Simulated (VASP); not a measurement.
# KNaICl (Pm) in VASP: a series of runs

KNaICl is run at these levels: PBEsol; tasks: single point.

Program: VASP 6.6.1. These are calculated values, not measurements. Logs are shortened: lines on timing, memory, paths and dates and some standing lists are left out, and cuts for length are marked.

### 1 The cell of the first run

Symmetry: Pm, No. 6, monoclinic system. The conventional cell has a = 4.426 Å, b = 4.426 Å, c = 6.685 Å, α = 90.00°, β = 90.00°, γ = 90.00°. Within 4.0 Å of K (site symmetry m) lie 4 Cl at 3.07 to 3.21 Å and 2 I at 3.42 to 3.44 Å and 2 Na at 3.98 Å. Within 3.6 Å of Na (site symmetry m) lie 1 Cl at 2.75 Å and 4 I at 3.10 to 3.22 Å. I (site symmetry m) has 4 Na at 3.10 to 3.22 Å and 2 K at 3.42 to 3.44 Å and 2 Cl at 4.13 Å within 4.2 Å. Cl (site symmetry m) has 1 Na at 2.75 Å and 4 K at 3.07 to 3.21 Å within 3.6 Å.

### 2 Single point, PBEsol (atoms displaced along several vibrational modes)

The input, INCAR:

```
SYSTEM = KNaICl
PREC = Accurate ; ENCUT = 500
EDIFF = 1E-6 ; ISMEAR = 0
SIGMA = 0.05 ; LREAL = .False.
LASPH = .True. ; NELM = 120
ALGO = Normal ; ISIF = 2
LWAVE = .False. ; LCHARG = .False.
GGA = PS ; NBANDS = 23
GGA_COMPAT = .False.
```

The input, KPOINTS:

```
regular mesh
0
Gamma
  4 4 2
  0 0 0
```

The input, POSCAR:

```
KNaICl
1.0
    4.4261020103      0.0000000000      0.0000000000
    0.0000000000      4.4261020103      0.0000000000
    0.0000000000      0.0000000000      6.6848318089
K Na I Cl
1 1 1 1
Direct
    0.3840966614      0.5000000000      0.4998153634
    0.0363674623      0.0000000000     -0.0628288059
    0.5551986231      0.5000000000      0.0015748400
   -0.0933542474      0.0000000000      0.5353112692
```

Potentials or basis: VASP PAW PBE potentials, release 64 (K_sv, Na_pv, I, Cl).

Started as:

```
$ cat potpaw_PBE.64/K_sv/POTCAR potpaw_PBE.64/Na_pv/POTCAR potpaw_PBE.64/I/POTCAR potpaw_PBE.64/Cl/POTCAR > POTCAR
$ mpirun -np 1 vasp_std > vasp.out
```

OUTCAR:

```text
SYSTEM = KNaICl
   PREC = Accurate
   ENCUT = 500
   EDIFF = 1E-6
   ISMEAR = 0
   LREAL = .False.
   LASPH = .True.
   NELM = 120
   ISIF = 2
   GGA = PS

 ion  position               nearest neighbor table
   1  0.384  0.500  0.500-   4 3.07   4 3.07   4 3.21   4 3.21   3 3.42   3 3.44
   2  0.036  0.000  0.937-   3 3.10   3 3.10
   3  0.555  0.500  0.002-   2 3.10   2 3.10   1 3.42   1 3.44
   4  0.907  0.000  0.535-   1 3.07   1 3.07   1 3.21   1 3.21

  LATTYP: Found a simple tetragonal cell.
 ALAT       =     4.4261020103
 C/A-ratio  =     1.5103203210

  Lattice vectors:

 A1 = (   4.4261020103,   0.0000000000,   0.0000000000)
 A2 = (   0.0000000000,   4.4261020103,   0.0000000000)
 A3 = (   0.0000000000,   0.0000000000,   6.6848318089)

Analysis of symmetry for initial positions (statically):
=====================================================================
 Subroutine PRICEL returns:
 Original cell was already a primitive cell.

 Routine SETGRP: Setting up the symmetry group for a
 simple tetragonal supercell.

 Subroutine GETGRP returns: Found  2 space group operations
 (whereof  2 operations were pure point group operations)
 out of a pool of 16 trial point group operations.

The static configuration has the point symmetry C_1h.

Analysis of symmetry for dynamics (positions and initial velocities):
=====================================================================
 Subroutine PRICEL returns:
 Original cell was already a primitive cell.

 Routine SETGRP: Setting up the symmetry group for a
 simple tetragonal supercell.

 Subroutine GETGRP returns: Found  2 space group operations
 (whereof  2 operations were pure point group operations)
 out of a pool of 16 trial point group operations.

The dynamic configuration has the point symmetry C_1h.

 Subroutine INISYM returns: Found  2 space group operations
 (whereof  2 operations are pure point group operations),
 and found     1 'primitive' translations

----------------------------------------------------------------------------------------

                                     Primitive cell

  volume of cell :     130.9584

  direct lattice vectors                    reciprocal lattice vectors
     4.426102010  0.000000000  0.000000000     0.225932434  0.000000000  0.000000000
     0.000000000  4.426102010  0.000000000     0.000000000  0.225932434  0.000000000
     0.000000000  0.000000000  6.684831809     0.000000000  0.000000000  0.149592395

  length of vectors
     4.426102010  4.426102010  6.684831809     0.225932434  0.225932434  0.149592395

  position of ions in fractional coordinates (direct lattice)
     0.384096661  0.500000000  0.499815363
     0.036367462  0.000000000  0.937171194
     0.555198623  0.500000000  0.001574840
     0.906645753  0.000000000  0.535311269

  ion indices of the primitive-cell ions
   primitive index   ion index
                 1           1
                 2           2
                 3           3
                 4           4

----------------------------------------------------------------------------------------

 KPOINTS: regular mesh

Automatic generation of k-mesh.
 Grid dimensions read from file:
 generate k-points for:    4    4    2

 Generating k-lattice:

  Cartesian coordinates                     Fractional coordinates (reciprocal lattice)
     0.056483108  0.000000000  0.000000000     0.250000000  0.000000000  0.000000000
     0.000000000  0.056483108  0.000000000     0.000000000  0.250000000  0.000000000
     0.000000000  0.000000000  0.074796197     0.000000000  0.000000000  0.500000000

  Length of vectors
     0.056483108  0.056483108  0.074796197

  Shift w.r.t. Gamma in fractional coordinates (k-lattice)
     0.000000000  0.000000000  0.000000000

 Subroutine IBZKPT returns following result:
 ===========================================

 Found     18 irreducible k-points:

 Following reciprocal coordinates:
            Coordinates               Weight
  0.000000  0.000000  0.000000      1.000000
  0.250000  0.000000  0.000000      2.000000
  0.000000  0.250000  0.000000      2.000000
  0.500000  0.000000  0.000000      1.000000
  0.000000  0.500000  0.000000      1.000000
  0.250000  0.250000  0.000000      4.000000
[... 10 lines left out ...]
 -0.250000  0.500000  0.500000      2.000000
  0.500000  0.500000  0.500000      1.000000
   k-points           NKPTS =     18   k-points in BZ     NKDIM =     18   number of bands    NBANDS=     23
   number of dos      NEDOS =    301   number of ions     NIONS =      4
   total plane-waves  NPLWV =  51200
   dimension x,y,z NGX =    32 NGY =   32 NGZ =   50
   dimension x,y,z NGXF=    64 NGYF=   64 NGZF=  100
   ions per type =               1   1   1   1
   NGX,Y,Z   is equivalent  to a cutoff of  12.02, 12.02, 12.43 a.u.
   NGXF,Y,Z  is equivalent  to a cutoff of  24.04, 24.04, 24.87 a.u.
 SYSTEM =  KNaICl
   PREC   = accura    normal or accurate (medium, high low for compatibility)
   ISTART =      0    job   : 0-new  1-cont  2-samecut
   ICHARG =      2    charge: 1-file 2-atom 10-const
   ISPIN  =      1    spin polarized calculation?
   LNONCOLLINEAR =      F non collinear calculations
   LSORBIT =      F    spin-orbit coupling
   LASPH  =      T    aspherical Exc in radial PAW
   ENCUT  =  500.0 eV  36.75 Ry    6.06 a.u.   8.07  8.07 12.19*2*pi/ulx,y,z
   NELM   =    120;   NELMIN=  2; NELMDL= -5     # of ELM steps
   EDIFF  = 0.1E-05   stopping-criterion for ELM
   LREAL  =      F    real-space projection
   EDIFFG = 0.1E-04   stopping-criterion for IOM
   NSW    =      0    number of steps for IOM
   IBRION =     -1    ionic relax: 0-MD 1-quasi-New 2-CG
   NFREE  =      0    steps in history (QN), initial steepest desc. (CG)
   ISIF   =      2    stress and relaxation
   ISYM   =      2    0-nonsym 1-usesym 2-fastsym
   POTIM  = 0.5000    time-step for ionic-motion
   TEBEG  =    0.0;   TEEND  =   0.0 temperature during run
   PSTRESS=    0.0 pullay stress
   NELECT =      30.0000    total number of electrons
   NUPDOWN=      -1.0000    fix difference up-down
   EMIN   =  10.00;   EMAX   =-10.00  energy-range for DOS
   EFERMI =   0.00;   METHOD = LEGACY
   ISMEAR =     0;   SIGMA  =   0.05  broadening in eV -4-tet -1-fermi 0-gaus
   EFERMI_NEDOS =   21; number of points for ismear=-14 and -15
   IALGO  =     38    algorithm
   IMIX   =      4    mixing-type and parameters
     AMIX     =   0.40;   BMIX     =  1.00
     AMIX_MAG =   1.60;   BMIX_MAG =  1.00
  volume/ion in A,a.u.               =      32.74       220.94
  Fermi-wavevector in a.u.,A,eV,Ry     =   1.001700  1.892938 13.652113  1.003402
  Thomas-Fermi vector in A             =   2.134139
   LORBIT       =      0    0 simple, 1 ext, 2 COOP (PROOUT), +10 PAW based schemes
   GGA     = PS    functional components
   LHFCALC =     F    Hartree Fock is set to
   AEXX    =    0.0000 exact exchange contribution
   IVDW    =     0    specifies the selected vdW correction
   LEPSILON=     F    determine dielectric tensor
   LRPA    =     F    only Hartree local field effects (RPA)
 non-spin polarized calculation
 Gauss-broadening in eV      SIGMA  =   0.05
  energy-cutoff  :      500.00
  volume of cell :      130.96
 maximum number of plane-waves:      3344
   NGX = 17   NGY = 17   NGZ = 25

 number of electron      30.0000007 magnetization

 Free energy of the ion-electron system (eV)
  ---------------------------------------------------
  ext. energy  EPLUGINS =         0.00000000
  ---------------------------------------------------
  free energy    TOTEN  =       -12.50245477 eV

  energy without entropy =      -12.50245477  energy(sigma->0) =      -12.50245477

 E-fermi :  -0.0002     XC(G=0):  -7.7260

 val. band max:       -0.3113047799   @ k =   0.5000   0.0000   0.0000
 cond. band min:       3.5504630920   @ k =   0.0000   0.0000   0.0000
 fundamental gap:      3.8617678719
 Fermi energy:        -0.0002069874

 k-point     1 :       0.0000    0.0000    0.0000
  band No.  band energies     occupation
      1     -28.1467      2.00000
      2     -22.3478      2.00000
      3     -22.3440      2.00000
      4     -22.3284      2.00000
      5     -13.0062      2.00000
      6     -11.7915      2.00000
[... 15 lines left out ...]
     22       8.2211      0.00000
     23       8.6076      0.00000

 k-point     2 :       0.2500    0.0000    0.0000
  band No.  band energies     occupation
      1     -28.1447      2.00000
      2     -22.3490      2.00000
      3     -22.3436      2.00000
      4     -22.3293      2.00000
      5     -13.0939      2.00000
      6     -11.7903      2.00000
[... 15 lines left out ...]
     22       8.5248      0.00000
     23       8.7957      0.00000

 k-point     3 :       0.0000    0.2500    0.0000
  band No.  band energies     occupation
      1     -28.1446      2.00000
      2     -22.3475      2.00000
      3     -22.3464      2.00000
      4     -22.3281      2.00000
      5     -13.0957      2.00000
      6     -11.7910      2.00000
[... 15 lines left out ...]
     22       8.5051      0.00000
     23       8.8567      0.00000

 k-point     4 :       0.5000    0.0000    0.0000
  band No.  band energies     occupation
      1     -28.1427      2.00000
      2     -22.3504      2.00000
      3     -22.3432      2.00000
      4     -22.3300      2.00000
      5     -13.1720      2.00000
      6     -11.7857      2.00000
[... 15 lines left out ...]
     22       8.3495      0.00000
     23       8.5533      0.00000

 k-point     5 :       0.0000    0.5000    0.0000
  band No.  band energies     occupation
      1     -28.1426      2.00000
      2     -22.3488      2.00000
      3     -22.3471      2.00000
      4     -22.3279      2.00000
      5     -13.1754      2.00000
      6     -11.7867      2.00000
[... 278 lines left out ...]
 k-point    16 :       0.5000    0.2500    0.5000
  band No.  band energies     occupation
      1     -28.1409      2.00000
      2     -22.3499      2.00000
      3     -22.3453      2.00000
      4     -22.3298      2.00000
      5     -13.0674      2.00000
      6     -11.8760      2.00000
[... 15 lines left out ...]
     22       8.9099      0.00000
     23       9.1465      0.00000

 k-point    17 :      -0.2500    0.5000    0.5000
  band No.  band energies     occupation
      1     -28.1408      2.00000
      2     -22.3482      2.00000
      3     -22.3481      2.00000
      4     -22.3287      2.00000
      5     -13.0706      2.00000
      6     -11.8794      2.00000
[... 15 lines left out ...]
     22       8.8399      0.00000
     23       9.3041      0.00000

 k-point    18 :       0.5000    0.5000    0.5000
  band No.  band energies     occupation
      1     -28.1391      2.00000
      2     -22.3494      2.00000
      3     -22.3474      2.00000
      4     -22.3294      2.00000
      5     -12.9455      2.00000
      6     -11.8661      2.00000
[... 15 lines left out ...]
     22       8.6027      0.00000
     23       9.5769      0.00000

------------------------ aborting loop because EDIFF is reached ----------------------------------------

  FORCE on cell =-STRESS in cart. coord.  units (eV):
  Direction    XX          YY          ZZ          XY          YZ          ZX
  --------------------------------------------------------------------------------------
  -------------------------------------------------------------------------------------
  Total       -0.3008683      0.2582171      0.5423652      0.0000000      0.0000000     -0.4347069
  in kB       -3.6808968      3.1590920      6.6354301      0.0000000      0.0000000     -5.3183117
  external PRESSURE =       2.0378751 kB  Pullay stress =       0.0000000 kB

 VOLUME and BASIS-vectors are now :
 -----------------------------------------------------------------------------
  energy-cutoff  :      500.00
  volume of cell :      130.96
      direct lattice vectors                 reciprocal lattice vectors
     4.426102010  0.000000000  0.000000000     0.225932434  0.000000000  0.000000000
     0.000000000  4.426102010  0.000000000     0.000000000  0.225932434  0.000000000
     0.000000000  0.000000000  6.684831809     0.000000000  0.000000000  0.149592395

 POSITION                                       TOTAL-FORCE (eV/Angst)
 -----------------------------------------------------------------------------------
      1.70005      2.21305      3.34118         0.137044      0.000000     -0.057234
      0.16097      0.00000      6.26483        -0.005179      0.000000     -0.027831
      2.45737      2.21305      0.01053        -0.183397      0.000000      0.068131
      4.01291      0.00000      3.57847         0.051533      0.000000      0.016933
 -----------------------------------------------------------------------------------
    total drift:                               -0.000904     -0.000000      0.000357

  FREE ENERGIE OF THE ION-ELECTRON SYSTEM (eV)
  ---------------------------------------------------
  free  energy   TOTEN  =       -12.5024547662 eV

  energy  without entropy=      -12.5024547662  energy(sigma->0) =      -12.50245477
```

Wall time 30 s (1 thread of Intel Xeon 8481C, shared host); peak memory 0.25 GiB.

Results:

```
Free energy            : -12.5025 eV
Pressure               : 0.2 GPa
Largest force          : 0.196 eV/Å
Band gap on the k mesh : 3.86 eV (least direct gap 3.95 eV)
```

Forces on the atoms (eV/Å):
```
K    0.137  0.000 -0.057
Na  -0.005  0.000 -0.028
I   -0.183  0.000  0.068
Cl   0.052  0.000  0.017
```

Stress tensor (GPa, compression positive):
```
-0.37  0.00 -0.53
 0.00  0.32  0.00
-0.53  0.00  0.66
```

Caveat: the k points lie up to 0.47 Å⁻¹ apart; the cell differs from its parent crystal (atoms displaced along several vibrational modes); the PAW data sets were made with another functional, which shifts forces and pressure a little; spin-orbit coupling is left out, which moves the levels of the heavy elements. A k mesh can miss the band edges.

### 3 Single point, PBEsol (atoms displaced along several vibrational modes)

INCAR is that of step 2.

The input, KPOINTS:

```
Automatic mesh
0
Gamma
  4 4 2
  0 0 0
```

The input, POSCAR:

```
KNaICl
1.0
    4.4261020103      0.0000000000      0.0000000000
    0.0000000000      4.4261020103      0.0000000000
    0.0000000000      0.0000000000      6.6848318089
K Na I Cl
1 1 1 1
Direct
    0.4768193323      0.5000000000      0.4997538178
    0.0072734925      0.0000000000     -0.0837717412
    0.5110397246      0.5000000000      0.0020997867
   -0.0186708495      0.0000000000      0.5470816923
```

Potentials or basis: VASP PAW PBE potentials, release 64 (K_sv, Na_pv, I, Cl).

Started as:

```
$ cat potpaw_PBE.64/K_sv/POTCAR potpaw_PBE.64/Na_pv/POTCAR potpaw_PBE.64/I/POTCAR potpaw_PBE.64/Cl/POTCAR > POTCAR
$ mpirun -np 1 vasp_std > vasp.out
```

OUTCAR:

```text
SYSTEM = KNaICl
   PREC = Accurate
   ENCUT = 500
   EDIFF = 1E-6
   ISMEAR = 0
   LREAL = .False.
   LASPH = .True.
   NELM = 120
   ISIF = 2
   GGA = PS

 ion  position               nearest neighbor table
   1  0.477  0.500  0.500-   4 3.13   4 3.13   4 3.16   4 3.16   3 3.33   3 3.36
   2  0.007  0.000  0.916-   4 2.47   3 3.17   3 3.17
   3  0.511  0.500  0.002-   2 3.17   2 3.17   1 3.33   1 3.36
   4  0.981  0.000  0.547-   2 2.47   1 3.13   1 3.13   1 3.16   1 3.16

  LATTYP: Found a simple tetragonal cell.
[... 658 lines left out ...]
  Direction    XX          YY          ZZ          XY          YZ          ZX
  --------------------------------------------------------------------------------------
  -------------------------------------------------------------------------------------
  Total       -0.0348028     -0.0140578      2.4864306      0.0000000      0.0000000     -0.0578489
  in kB       -0.4257859     -0.1719869     30.4196067      0.0000000      0.0000000     -0.7077374
  external PRESSURE =       9.9406113 kB  Pullay stress =       0.0000000 kB

 VOLUME and BASIS-vectors are now :
 -----------------------------------------------------------------------------
  energy-cutoff  :      500.00
  volume of cell :      130.96
      direct lattice vectors                 reciprocal lattice vectors
     4.426102010  0.000000000  0.000000000     0.225932434  0.000000000  0.000000000
     0.000000000  4.426102010  0.000000000     0.000000000  0.225932434  0.000000000
     0.000000000  0.000000000  6.684831809     0.000000000  0.000000000  0.149592395

 POSITION                                       TOTAL-FORCE (eV/Angst)
 -----------------------------------------------------------------------------------
      2.11045      2.21305      3.34077         0.021291      0.000000     -0.020475
      0.03219      0.00000      6.12483         0.019630      0.000000      0.574868
      2.26191      2.21305      0.01404        -0.028886      0.000000      0.023726
      4.34346      0.00000      3.65715        -0.012035      0.000000     -0.578119
 -----------------------------------------------------------------------------------
    total drift:                               -0.000345      0.000000      0.000005

  FREE ENERGIE OF THE ION-ELECTRON SYSTEM (eV)
  ---------------------------------------------------
  free  energy   TOTEN  =       -12.5070948336 eV

  energy  without entropy=      -12.5070948336  energy(sigma->0) =      -12.50709483
```

OSZICAR:

```text
N       E                     dE             d eps       ncg     rms          rms(c)
DAV:   1     0.232960871665E+03    0.23296E+03   -0.12400E+04   828   0.122E+03
DAV:   2     0.104106825731E+02   -0.22255E+03   -0.20932E+03   903   0.305E+02
DAV:   3    -0.122535495922E+02   -0.22664E+02   -0.22519E+02  1346   0.926E+01
DAV:   4    -0.128949691756E+02   -0.64142E+00   -0.64002E+00  1130   0.146E+01
DAV:   5    -0.129163902892E+02   -0.21421E-01   -0.21419E-01  1298   0.203E+00    0.411E+00
DAV:   6    -0.125429765240E+02    0.37341E+00   -0.63189E-01  1039   0.385E+00    0.301E+00
DAV:   7    -0.124987934975E+02    0.44183E-01   -0.24695E-01  1139   0.245E+00    0.168E+00
DAV:   8    -0.125061267315E+02   -0.73332E-02   -0.37414E-02  1058   0.112E+00    0.261E-01
DAV:   9    -0.125063577688E+02   -0.23104E-03   -0.29793E-03  1137   0.290E-01    0.127E-01
DAV:  10    -0.125070648062E+02   -0.70704E-03   -0.15366E-03  1018   0.236E-01    0.295E-02
DAV:  11    -0.125070896767E+02   -0.24870E-04   -0.27191E-04  1084   0.906E-02    0.331E-02
DAV:  12    -0.125070916237E+02   -0.19470E-05   -0.18372E-05  1171   0.247E-02    0.204E-02
DAV:  13    -0.125070945779E+02   -0.29542E-05   -0.16655E-05  1045   0.200E-02    0.619E-03
DAV:  14    -0.125070948336E+02   -0.25570E-06   -0.80333E-07   882   0.490E-03
   1 F= -.12507095E+02 E0= -.12507095E+02  d E =-.430041E-11
```

It took 27 s on 1 thread of Intel Xeon 8481C, shared host; peak memory 0.25 GiB.

What came out:

```
Free energy            : -12.5071 eV
Pressure               : 1.0 GPa
Largest force          : 0.578 eV/Å
Band gap on the k mesh : 3.95 eV (least direct gap 4.04 eV)
```

Forces in eV/Å, atoms in the order of the input:
```
K    0.021  0.000 -0.020
Na   0.020  0.000  0.575
I   -0.029  0.000  0.024
Cl  -0.012  0.000 -0.578
```

Caveat: the k points lie up to 0.47 Å⁻¹ apart; the cell differs from its parent crystal (atoms displaced along several vibrational modes); the PAW data sets were made with another functional, which shifts forces and pressure a little; spin-orbit coupling is left out, which moves the levels of the heavy elements.

(Part 1 of 2 ends here.)
